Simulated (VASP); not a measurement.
# CaMg3 (Pm-3m) in VASP: notebook

The runs below take CaMg3 through single point, with r2SCAN.

All numbers are computed with VASP 6.6.1; they aren't measurements. Logs are shortened: lines on timing, memory, paths and dates and some standing lists are left out, and cuts for length are marked.

### 1 The cell of the first run

The structure is cubic, space group Pm-3m (No. 221). The conventional cell has a = 4.657 Å, b = 4.657 Å, c = 4.657 Å, α = 90.00°, β = 90.00°, γ = 90.00°. Within 4.3 Å of Ca (site symmetry m-3m) lie 12 Mg at 3.29 Å. Mg (site symmetry 4/mmm) has 4 Ca at 3.29 Å and 8 Mg at 3.29 Å within 4.3 Å.

### 2 Single point, r2SCAN

Input file POSCAR:

```
CaMg3
1.0
    4.6569004428      0.0000000000      0.0000000000
    0.0000000000      4.6569004428      0.0000000000
    0.0000000000      0.0000000000      4.6569004428
Ca Mg
1 3
Direct
    0.0000000000      0.0000000000      0.0000000000
    0.5000000000      0.5000000000      0.0000000000
    0.5000000000      0.0000000000      0.5000000000
    0.0000000000      0.5000000000      0.5000000000
```

Input file INCAR.step1:

```
SYSTEM = CaMg3
PREC     = Accurate       ! precision mode
ENCUT    = 520            ! plane-wave cutoff, eV
ISMEAR   = 1              ! smearing method
SIGMA    = 0.1            ! smearing width, eV
LREAL    = .False.        ! projectors in reciprocal space
LASPH    = .True.         ! aspherical terms in the spheres
NELM     = 80             ! most SCF steps
NBANDS   = 16             ! bands
GGA      = PE             ! functional
ALGO     = Normal         ! electronic algorithm
EDIFF    = 1E-4           ! SCF threshold, eV
LWAVE    = .True.         ! write WAVECAR
LCHARG   = .False.        ! write CHGCAR
```

Input file INCAR.step2:

```
SYSTEM = CaMg3
PREC     = Accurate       ! precision mode
ENCUT    = 520            ! plane-wave cutoff, eV
EDIFF    = 1E-6           ! SCF threshold, eV
ISMEAR   = 1              ! smearing method
SIGMA    = 0.1            ! smearing width, eV
LREAL    = .False.        ! projectors in reciprocal space
LASPH    = .True.         ! aspherical terms in the spheres
NELM     = 80             ! most SCF steps
ALGO     = Normal         ! electronic algorithm
ISIF     = 2              ! what is computed and relaxed
LWAVE    = .False.        ! write WAVECAR
LCHARG   = .True.         ! write CHGCAR
METAGGA  = R2SCAN         ! meta-GGA
LMIXTAU  = .True.       
LELF     = .True.         ! ELF
LVHAR    = .True.       
NBANDS   = 16             ! bands
ISTART   = 1
```

Input file KPOINTS:

```
Automatic mesh
0
Gamma
  5 5 5
  0 0 0
```

Potentials or basis: VASP PAW PBE potentials, release 64 (Ca_sv, Mg).

Started as:

```sh
cat potpaw_PBE.64/Ca_sv/POTCAR potpaw_PBE.64/Mg/POTCAR > POTCAR
cp INCAR.step1 INCAR
mpirun -np 1 vasp_std > vasp.out
cp INCAR.step2 INCAR
mpirun -np 1 vasp_std > vasp.out
```

OUTCAR:

```text
SYSTEM = CaMg3
   PREC = Accurate
   ENCUT = 520
   EDIFF = 1E-6
   ISMEAR = 1
   LREAL = .False.
   LASPH = .True.
   NELM = 80
   ISIF = 2
   METAGGA = R2SCAN
   ISTART = 1

 ion  position               nearest neighbor table
   1  0.000  0.000  0.000-   2 3.29   3 3.29   4 3.29   3 3.29   4 3.29   2 3.29   4 3.29   4 3.29
                             2 3.29   3 3.29   3 3.29   2 3.29
   2  0.500  0.500  0.000-   1 3.29   3 3.29   4 3.29   3 3.29   4 3.29   1 3.29   3 3.29   3 3.29
                             1 3.29   4 3.29   4 3.29   1 3.29
   3  0.500  0.000  0.500-   1 3.29   2 3.29   4 3.29   1 3.29   2 3.29   2 3.29   4 3.29   2 3.29
                             1 3.29   4 3.29   1 3.29   4 3.29
   4  0.000  0.500  0.500-   1 3.29   2 3.29   3 3.29   1 3.29   2 3.29   1 3.29   3 3.29   1 3.29
                             2 3.29   3 3.29   2 3.29   3 3.29

  LATTYP: Found a simple cubic cell.
 ALAT       =     4.6569004428

  Lattice vectors:

 A1 = (   4.6569004428,   0.0000000000,   0.0000000000)
 A2 = (   0.0000000000,   4.6569004428,   0.0000000000)
 A3 = (   0.0000000000,   0.0000000000,   4.6569004428)

Analysis of symmetry for initial positions (statically):
=====================================================================
 Subroutine PRICEL returns:
 Original cell was already a primitive cell.

 Routine SETGRP: Setting up the symmetry group for a
 simple cubic supercell.

 Subroutine GETGRP returns: Found 48 space group operations
 (whereof 48 operations were pure point group operations)
 out of a pool of 48 trial point group operations.

The static configuration has the point symmetry O_h .

Analysis of symmetry for dynamics (positions and initial velocities):
=====================================================================
 Subroutine PRICEL returns:
 Original cell was already a primitive cell.

 Routine SETGRP: Setting up the symmetry group for a
 simple cubic supercell.

 Subroutine GETGRP returns: Found 48 space group operations
 (whereof 48 operations were pure point group operations)
 out of a pool of 48 trial point group operations.

The dynamic configuration has the point symmetry O_h .

 Subroutine INISYM returns: Found 48 space group operations
[... 83 lines left out ...]
   LASPH  =      T    aspherical Exc in radial PAW
   ENCUT  =  520.0 eV  38.22 Ry    6.18 a.u.   8.66  8.66  8.66*2*pi/ulx,y,z
   NELM   =     80;   NELMIN=  2; NELMDL=  0     # of ELM steps
   EDIFF  = 0.1E-05   stopping-criterion for ELM
   LREAL  =      F    real-space projection
   EDIFFG = 0.1E-04   stopping-criterion for IOM
   NSW    =      0    number of steps for IOM
   IBRION =     -1    ionic relax: 0-MD 1-quasi-New 2-CG
   NFREE  =      0    steps in history (QN), initial steepest desc. (CG)
   ISIF   =      2    stress and relaxation
   ISYM   =      2    0-nonsym 1-usesym 2-fastsym
   POTIM  = 0.5000    time-step for ionic-motion
   TEBEG  =    0.0;   TEEND  =   0.0 temperature during run
   PSTRESS=    0.0 pullay stress
   NELECT =      16.0000    total number of electrons
   NUPDOWN=      -1.0000    fix difference up-down
   EMIN   =  10.00;   EMAX   =-10.00  energy-range for DOS
   EFERMI =   0.00;   METHOD = LEGACY
   ISMEAR =     1;   SIGMA  =   0.10  broadening in eV -4-tet -1-fermi 0-gaus
   EFERMI_NEDOS =   21; number of points for ismear=-14 and -15
   IALGO  =     38    algorithm
   IMIX   =      4    mixing-type and parameters
     AMIX     =   0.40;   BMIX     =  1.00
     AMIX_MAG =   1.60;   BMIX_MAG =  1.00
  volume/ion in A,a.u.               =      25.25       170.38
  Fermi-wavevector in a.u.,A,eV,Ry     =   0.885832  1.673979 10.676461  0.784698
  Thomas-Fermi vector in A             =   2.006917
   LORBIT       =      0    0 simple, 1 ext, 2 COOP (PROOUT), +10 PAW based schemes
   METAGGA = R2SCAN    functional components
   LHFCALC =     F    Hartree Fock is set to
   AEXX    =    0.0000 exact exchange contribution
   IVDW    =     0    specifies the selected vdW correction
   LEPSILON=     F    determine dielectric tensor
   LRPA    =     F    only Hartree local field effects (RPA)
 non-spin polarized calculation
 Methfessel and Paxton  Order N= 1 SIGMA  =   0.10
  energy-cutoff  :      520.00
  volume of cell :      100.99
 maximum number of plane-waves:      2754
 NGX is ok and might be reduce to    36
   NGX = 17   NGY = 17   NGZ = 17

 number of electron      16.0000005 magnetization

 Free energy of the ion-electron system (eV)
  ---------------------------------------------------
  ext. energy  EPLUGINS =         0.00000000
  ---------------------------------------------------
  free energy    TOTEN  =       -19.47852048 eV

  energy without entropy =      -19.47392385  energy(sigma->0) =      -19.47698827

 E-fermi :   2.6811     XC(G=0):  -9.0808

 val. band max:        2.6680674117   @ k =   0.4000   0.4000   0.4000
 cond. band min:       2.7054481451   @ k =   0.4000   0.2000   0.0000
 fundamental gap:      0.0373807334
 Fermi energy:         2.6811447688

 k-point     1 :       0.0000    0.0000    0.0000
  band No.  band energies     occupation
      1     -40.1636      2.00000
      2     -20.3316      2.00000
      3     -20.3316      2.00000
      4     -20.3316      2.00000
      5      -3.8713      2.00000
      6       2.3477      2.00003
[... 167 lines left out ...]
      3     -20.3437      2.00000
      4     -20.3437      2.00000
      5      -0.5289      2.00000
      6       0.7459      2.00000
[... 8 lines left out ...]
     15       8.2728      0.00000
     16       8.2729      0.00000

------------------------ aborting loop because EDIFF is reached ----------------------------------------

  FORCE on cell =-STRESS in cart. coord.  units (eV):
  Direction    XX          YY          ZZ          XY          YZ          ZX
  --------------------------------------------------------------------------------------
  -------------------------------------------------------------------------------------
  Total        1.4749712      1.4749712      1.4749712      0.0000000     -0.0000000     -0.0000000
  in kB       23.3993211     23.3993211     23.3993211      0.0000000     -0.0000000     -0.0000000
  external PRESSURE =      23.3993211 kB  Pullay stress =       0.0000000 kB

 VOLUME and BASIS-vectors are now :
 -----------------------------------------------------------------------------
  energy-cutoff  :      520.00
  volume of cell :      100.99
      direct lattice vectors                 reciprocal lattice vectors
     4.656900443  0.000000000  0.000000000     0.214735104  0.000000000  0.000000000
     0.000000000  4.656900443  0.000000000     0.000000000  0.214735104  0.000000000
     0.000000000  0.000000000  4.656900443     0.000000000  0.000000000  0.214735104

 POSITION                                       TOTAL-FORCE (eV/Angst)
 -----------------------------------------------------------------------------------
      0.00000      0.00000      0.00000         0.000000      0.000000      0.000000
      2.32845      2.32845      0.00000         0.000000      0.000000      0.000000
      2.32845      0.00000      2.32845         0.000000      0.000000      0.000000
      0.00000      2.32845      2.32845         0.000000      0.000000      0.000000
 -----------------------------------------------------------------------------------
    total drift:                                0.000000     -0.000000     -0.000000

  FREE ENERGIE OF THE ION-ELECTRON SYSTEM (eV)
  ---------------------------------------------------
  free  energy   TOTEN  =       -19.4785204842 eV

  energy  without entropy=      -19.4739238481  energy(sigma->0) =      -19.47698827
```

OUTCAR.step1:

```text
SYSTEM = CaMg3
   PREC = Accurate
   ENCUT = 520
   ISMEAR = 1
   LREAL = .False.
   LASPH = .True.
[... 406 lines left out ...]
      2.32845      2.32845      0.00000         0.000000      0.000000      0.000000
      2.32845      0.00000      2.32845         0.000000      0.000000      0.000000
      0.00000      2.32845      2.32845         0.000000      0.000000      0.000000
 -----------------------------------------------------------------------------------
    total drift:                                0.000000     -0.000000     -0.000000

  FREE ENERGIE OF THE ION-ELECTRON SYSTEM (eV)
  ---------------------------------------------------
  free  energy   TOTEN  =        -6.5255364529 eV

  energy  without entropy=       -6.5210416841  energy(sigma->0) =       -6.52403820
```

Run time: 1.7 min. Hardware: 1 thread of Intel Xeon 8259CL, shared host; peak memory 0.22 GiB.

Results:

```yaml
Free_energy: -19.4785 eV
Pressure: 2.3 GPa
Band_gap_on_the_k_mesh: zero (bands 8 and 9 overlap by 1.13 eV)
```

Levels at points of the mesh, in eV from the Fermi level:
```tsv
k point	band 3	band 4	band 5	band 6	band 7	band 8	band 9	band 10	band 11	band 12
(0.00, 0.00, 0.00)	-23.01	-23.01	-6.55	-0.33	-0.33	0.30	0.30	0.30	2.36	3.00
```

Caveat: the PAW data sets were made with another functional, which shifts forces and pressure a little.

### 3 Single point, r2SCAN

This run uses another cell than the first one, of 25.79 Å³/atom.

Input file POSCAR:

```
CaMg3
1.0
    4.6896965969      0.0000000000      0.0000000000
    0.0000000000      4.6896965969      0.0000000000
    0.0000000000      0.0000000000      4.6896965969
Ca Mg
1 3
Direct
    0.0000000000      0.0000000000      0.0000000000
    0.5000000000      0.5000000000      0.0000000000
    0.5000000000      0.0000000000      0.5000000000
    0.0000000000      0.5000000000      0.5000000000
```

Input file INCAR.step1:

```
SYSTEM = CaMg3
  PREC = Accurate
  ENCUT = 520
  ISMEAR = 1
  SIGMA = 0.1
  LREAL = .FALSE.
  LASPH = .TRUE.
  NELM = 80
  NBANDS = 16
  GGA = PE
  ALGO = Normal
  EDIFF = 1E-4
  LWAVE = .TRUE.
  LCHARG = .FALSE.
```

Input file INCAR.step2:

```
SYSTEM = CaMg3
  PREC = Accurate
  ENCUT = 520
  EDIFF = 1E-6
  ISMEAR = 1
  SIGMA = 0.1
  LREAL = .FALSE.
  LASPH = .TRUE.
  NELM = 80
  ALGO = Normal
  ISIF = 2
  LWAVE = .FALSE.
  LCHARG = .FALSE.
  METAGGA = R2SCAN
  LMIXTAU = .TRUE.
  NBANDS = 16
  ISTART = 1
```

Input file KPOINTS:

```
regular mesh
0
G
  5 5 5
  0 0 0
```

Potentials or basis: VASP PAW PBE potentials, release 64 (Ca_sv, Mg).

Started as:

```sh
cat potpaw_PBE.64/Ca_sv/POTCAR potpaw_PBE.64/Mg/POTCAR > POTCAR
cp INCAR.step1 INCAR
mpirun -np 1 vasp_std > vasp.out
cp INCAR.step2 INCAR
mpirun -np 1 vasp_std > vasp.out
```

Run time: 1.8 min. Hardware: 1 thread of Intel Xeon 8259CL, shared host; peak memory 0.22 GiB.

Results (log left out):

```yaml
Free_energy: -19.5047 eV
Pressure: 1.5 GPa
Band_gap_on_the_k_mesh: zero (bands 8 and 9 overlap by 1.13 eV)
```

Levels at points of the mesh, in eV from the Fermi level:
| k point | band 5 | band 6 | band 7 | band 8 | band 9 | band 10 |
| --- | --- | --- | --- | --- | --- | --- |
| (0.00, 0.00, 0.00) | -6.49 | -0.33 | -0.33 | 0.28 | 0.28 | 0.28 |

Caveat: the PAW data sets were made with another functional, which shifts forces and pressure a little.
